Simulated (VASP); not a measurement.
# TiNCl (Pmmn) in VASP: further runs, part 2 of 2

VASP 6.6.1. Earlier steps stand in the parts before.

### 5 Relaxation of cell and atoms, PBEsol

This run uses another cell than the first one, of 16.68 Å³/atom.

File INCAR:

```
  PREC = Accurate
  ENCUT = 600
  EDIFF = 1E-6
  ISMEAR = 0
  SIGMA = 0.01
  LREAL = False
  LASPH = True
  NELM = 80
  ALGO = Normal
  ISIF = 3
  LWAVE = False
  LCHARG = False
  GGA = PS
  IBRION = 2
  NSW = 80
  EDIFFG = -0.05
```

File KPOINTS:

```
Automatic mesh
0
Gamma
  6 6 4
```

File POSCAR:

```
TiNCl
1.0
    3.2580000000      0.0000000000      0.0000000000
    0.0000000000      3.9370000000      0.0000000000
    0.0000000000      0.0000000000      7.8030000000
Ti N Cl
2 2 2
Direct
    0.0000000000      0.5000000000      0.1000000000
    0.5000000000      0.0000000000      0.9000000000
    0.5000000000      0.5000000000      0.9500000000
    0.0000000000      0.0000000000      0.0500000000
    0.5000000000      0.5000000000      0.3300000000
    0.0000000000      0.0000000000      0.6700000000
```

Potentials or basis: VASP PAW PBE potentials, release 64 (Ti_sv, N, Cl).

The run is started by

```sh
$ cat potpaw_PBE.64/Ti_sv/POTCAR potpaw_PBE.64/N/POTCAR potpaw_PBE.64/Cl/POTCAR > POTCAR
$ mpirun -np 1 vasp_std > vasp.out
```

OUTCAR:

```text
PREC = Accurate
   ENCUT = 600
   EDIFF = 1E-6
   ISMEAR = 0
   LREAL = False
   LASPH = True
   NELM = 80
   ISIF = 3
   GGA = PS
   IBRION = 2
   NSW = 80
   EDIFFG = -0.05

 ion  position               nearest neighbor table
   1  0.000  0.500  0.100-   3 2.01   3 2.01   4 2.01   4 2.01   5 2.42   5 2.42
   2  0.500  0.000  0.900-   4 2.01   4 2.01   3 2.01   3 2.01   6 2.42   6 2.42
   3  0.500  0.500  0.950-   1 2.01   1 2.01   2 2.01   2 2.01
   4  0.000  0.000  0.050-   2 2.01   2 2.01   1 2.01   1 2.01
   5  0.500  0.500  0.330-   1 2.42   1 2.42
   6  0.000  0.000  0.670-   2 2.42   2 2.42

  LATTYP: Found a simple orthorhombic cell.
 ALAT       =     3.2580000000
 B/A-ratio  =     1.2084100675
 C/A-ratio  =     2.3950276243

  Lattice vectors:

 A1 = (   3.2580000000,   0.0000000000,   0.0000000000)
 A2 = (   0.0000000000,   3.9370000000,   0.0000000000)
 A3 = (   0.0000000000,   0.0000000000,   7.8030000000)

Analysis of symmetry for initial positions (statically):
=====================================================================
 Subroutine PRICEL returns:
 Original cell was already a primitive cell.

 Routine SETGRP: Setting up the symmetry group for a
 simple orthorhombic supercell.

 Subroutine GETGRP returns: Found  8 space group operations
 (whereof  4 operations were pure point group operations)
[... 181 lines left out ...]
  Direction    XX          YY          ZZ          XY          YZ          ZX
  --------------------------------------------------------------------------------------
  -------------------------------------------------------------------------------------
  Total       -1.3823367     -1.3806034     -0.0400330      0.0000000      0.0000000      0.0000000
  in kB      -22.1282111    -22.1004661     -0.6408420      0.0000000      0.0000000      0.0000000
  external PRESSURE =     -14.9565064 kB  Pullay stress =       0.0000000 kB
[... 27 lines left out ...]
--------------------------------------- Ionic step        2  -------------------------------------------

 number of electron      48.0000002 magnetization

 E-fermi :   4.0098     XC(G=0): -10.0184

 val. band max:        3.9211770610   @ k =   0.0000   0.0000   0.2500
 cond. band min:       4.4053701718   @ k =   0.0000   0.0000   0.0000
 fundamental gap:      0.4841931108
 Fermi energy:         4.0098262756

 k-point     1 :       0.0000    0.0000    0.0000
  band No.  band energies     occupation
      1     -53.1160      2.00000
      2     -53.0265      2.00000
      3     -29.5942      2.00000
      4     -29.5891      2.00000
      5     -29.4460      2.00000
      6     -29.4179      2.00000
[... 934 lines left out ...]
--------------------------------------- Ionic step        7  -------------------------------------------

 number of electron      47.9999997 magnetization

 Free energy of the ion-electron system (eV)
  ---------------------------------------------------
  ext. energy  EPLUGINS =         0.00000000
  ---------------------------------------------------
  free energy    TOTEN  =       -47.64742685 eV

  energy without entropy =      -47.64742685  energy(sigma->0) =      -47.64742685

 E-fermi :   3.8684     XC(G=0):  -9.9360

 val. band max:        3.8116640337   @ k =   0.0000   0.0000   0.2500
 cond. band min:       4.3262873355   @ k =   0.0000   0.0000   0.0000
 fundamental gap:      0.5146233018
 Fermi energy:         3.8683730166

 k-point     1 :       0.0000    0.0000    0.0000
  band No.  band energies     occupation
      1     -53.2784      2.00000
      2     -53.1993      2.00000
      3     -29.7450      2.00000
      4     -29.7309      2.00000
      5     -29.5950      2.00000
      6     -29.5861      2.00000
[... 768 lines left out ...]
  FREE ENERGIE OF THE ION-ELECTRON SYSTEM (eV)
  ---------------------------------------------------
  free  energy   TOTEN  =       -47.6474268471 eV

  energy  without entropy=      -47.6474268471  energy(sigma->0) =      -47.64742685

 reached required accuracy - stopping structural energy minimisation
```

OSZICAR:

```text
N       E                     dE             d eps       ncg     rms          rms(c)
DAV:   1     0.636531138020E+03    0.63653E+03   -0.25593E+04  2688   0.201E+03
DAV:   2     0.559723023151E+02   -0.58056E+03   -0.56543E+03  2760   0.555E+02
DAV:   3    -0.536750551711E+02   -0.10965E+03   -0.10614E+03  4728   0.192E+02
[... 61 lines left out ...]
DAV:   2    -0.476475182467E+02   -0.25869E-04   -0.24651E-03  3048   0.423E-01    0.667E-02
DAV:   3    -0.476474516369E+02    0.66610E-04   -0.17206E-04  3580   0.108E-01    0.375E-02
DAV:   4    -0.476474288741E+02    0.22763E-04   -0.65028E-05  3584   0.686E-02    0.165E-02
DAV:   5    -0.476474269933E+02    0.18808E-05   -0.16909E-05  3752   0.353E-02    0.468E-03
DAV:   6    -0.476474268471E+02    0.14623E-06   -0.86945E-07  1836   0.876E-03
   7 F= -.47647427E+02 E0= -.47647427E+02  d E =-.500115E-03
```

CONTCAR:

```text
TiNCl
   1.00000000000000
     3.2314428149855350    0.0000000000000000    0.0000000000000000
     0.0000000000000000    3.9302831828477220    0.0000000000000000
     0.0000000000000000    0.0000000000000000    7.8301849687579388
  Ti              N               Cl
     2     2     2
Direct
     0.0000000000000000    0.5000000000000000    0.0972846858673701
     0.5000000000000000    0.0000000000000000    0.9027153141326298
     0.5000000000000000    0.5000000000000000    0.9507650077616305
     0.0000000000000000    0.0000000000000000    0.0492349922383695
     0.5000000000000000    0.5000000000000000    0.3300328015307693
     0.0000000000000000    0.0000000000000000    0.6699671984692307

  0.00000000E+00  0.00000000E+00  0.00000000E+00
  0.00000000E+00  0.00000000E+00  0.00000000E+00
  0.00000000E+00  0.00000000E+00  0.00000000E+00
  0.00000000E+00  0.00000000E+00  0.00000000E+00
  0.00000000E+00  0.00000000E+00  0.00000000E+00
  0.00000000E+00  0.00000000E+00  0.00000000E+00
```

Run time: 4.5 min. Hardware: 1 thread of Intel Xeon 6975P-C (Granite Rapids), shared host; peak memory 0.36 GiB.

What came out:

```
Free energy                           : -47.6474 eV
Relaxed volume                        : 16.57 Å³/atom
Relaxed cell                          : a = 3.231 Å, b = 3.930 Å, c = 7.830 Å, α = 90.00°, β = 90.00°, γ = 90.00°
Space group after relaxing (to 0.1 Å) : Pmmn (No. 59)
Energy gained by relaxing             : 3.5 meV/atom
Ionic steps                           : 7
Pressure after relaxing               : 0.1 GPa
Largest force after relaxing          : 0.044 eV/Å
Band gap on the k mesh                : 0.51 eV
```

Forces in eV/Å, atoms in the order of the input:
```
Ti   0.000  0.000 -0.002
Ti   0.000  0.000  0.002
N    0.000  0.000 -0.027
N    0.000  0.000  0.027
Cl   0.000  0.000 -0.044
Cl   0.000  0.000  0.044
```

Step by step:
| step | energy change (eV) | largest force (eV/Å) | pressure (GPa) | volume (Å³) |
| --- | --- | --- | --- | --- |
| 1 | 0.0000 | 0.6357 | -1.50 | 100.09 |
| 2 | -0.0017 | 0.4968 | 2.38 | 97.84 |
| 3 | -0.0194 | 0.0664 | 0.42 | 98.93 |
| 4 | -0.0207 | 0.0765 | -0.06 | 99.40 |
| 5 | -0.0207 | 0.0751 | -0.08 | 99.40 |
| 6 | -0.0211 | 0.0538 | 0.05 | 99.43 |
| 7 | -0.0212 | 0.0436 | 0.11 | 99.45 |

Final structure:
```
Ti N Cl
1.0
     3.23144    0.00000    0.00000
     0.00000    3.93028    0.00000
     0.00000    0.00000    7.83018
Ti N Cl
2 2 2
Cartesian
  0.0000 1.9651 0.7618
  1.6157 0.0000 7.0684
  1.6157 1.9651 7.4447
  0.0000 0.0000 0.3855
  1.6157 1.9651 2.5842
  0.0000 0.0000 5.2460
```

Caveat: the PAW data sets were made with another functional, which shifts forces and pressure a little; the relaxation stopped at a loose force limit of 0.05 eV/Å, so its end isn't a converged minimum.

### 6 Overview

| task | level | potentials or basis | cell | cutoff (eV) | gap on the mesh (eV) | pressure (GPa) | largest force (eV/Å) |
| --- | --- | --- | --- | --- | --- | --- | --- |
| single point | LDA | VASP PAW LDA potentials, release 64 (Ti_sv, N, Cl) | a = 3.207, b = 3.889, c = 7.585 Å, 6 atoms, atomic positions A | 520 | 0.46 | 0.4 | 0.07 |
| single point | BLYP+D3(BJ) | VASP PAW PBE potentials, release 64 (Ti_sv, N, Cl) | a = 3.265, b = 3.923, c = 7.536 Å, 6 atoms, atomic positions B | 520 | 0.66 | 0.2 | 0.07 |
| single point | PBEsol | VASP PAW PBE potentials, release 64 (Ti_sv, N, Cl) | a = 3.235, b = 3.923, c = 8.287 Å, 6 atoms, atomic positions C | 520 | 0.51 | 0.1 | 0.04 |
| relaxation of cell and atoms | PBEsol | VASP PAW PBE potentials, release 64 (Ti_sv, N, Cl) | relaxed from a = 3.258, b = 3.937, c = 7.803 Å, 6 atoms, atomic positions D | 600 | 0.51 | 0.1 | 0.04 |

Alike in all rows: no spin polarisation; k mesh 6 × 6 × 4; smearing gaussian 0.01 eV.

Caveats: the PAW data sets were made with another functional, which shifts forces and pressure a little (at least some runs); this functional lacks dispersion, which binds the layers, so the pressure and a relaxed spacing across them are unreliable (at least some runs); the relaxation stopped at a loose force limit of 0.05 eV/Å, so its end isn't a converged minimum (at least some runs).

Absolute energies hang on the potentials; compare differences alone.
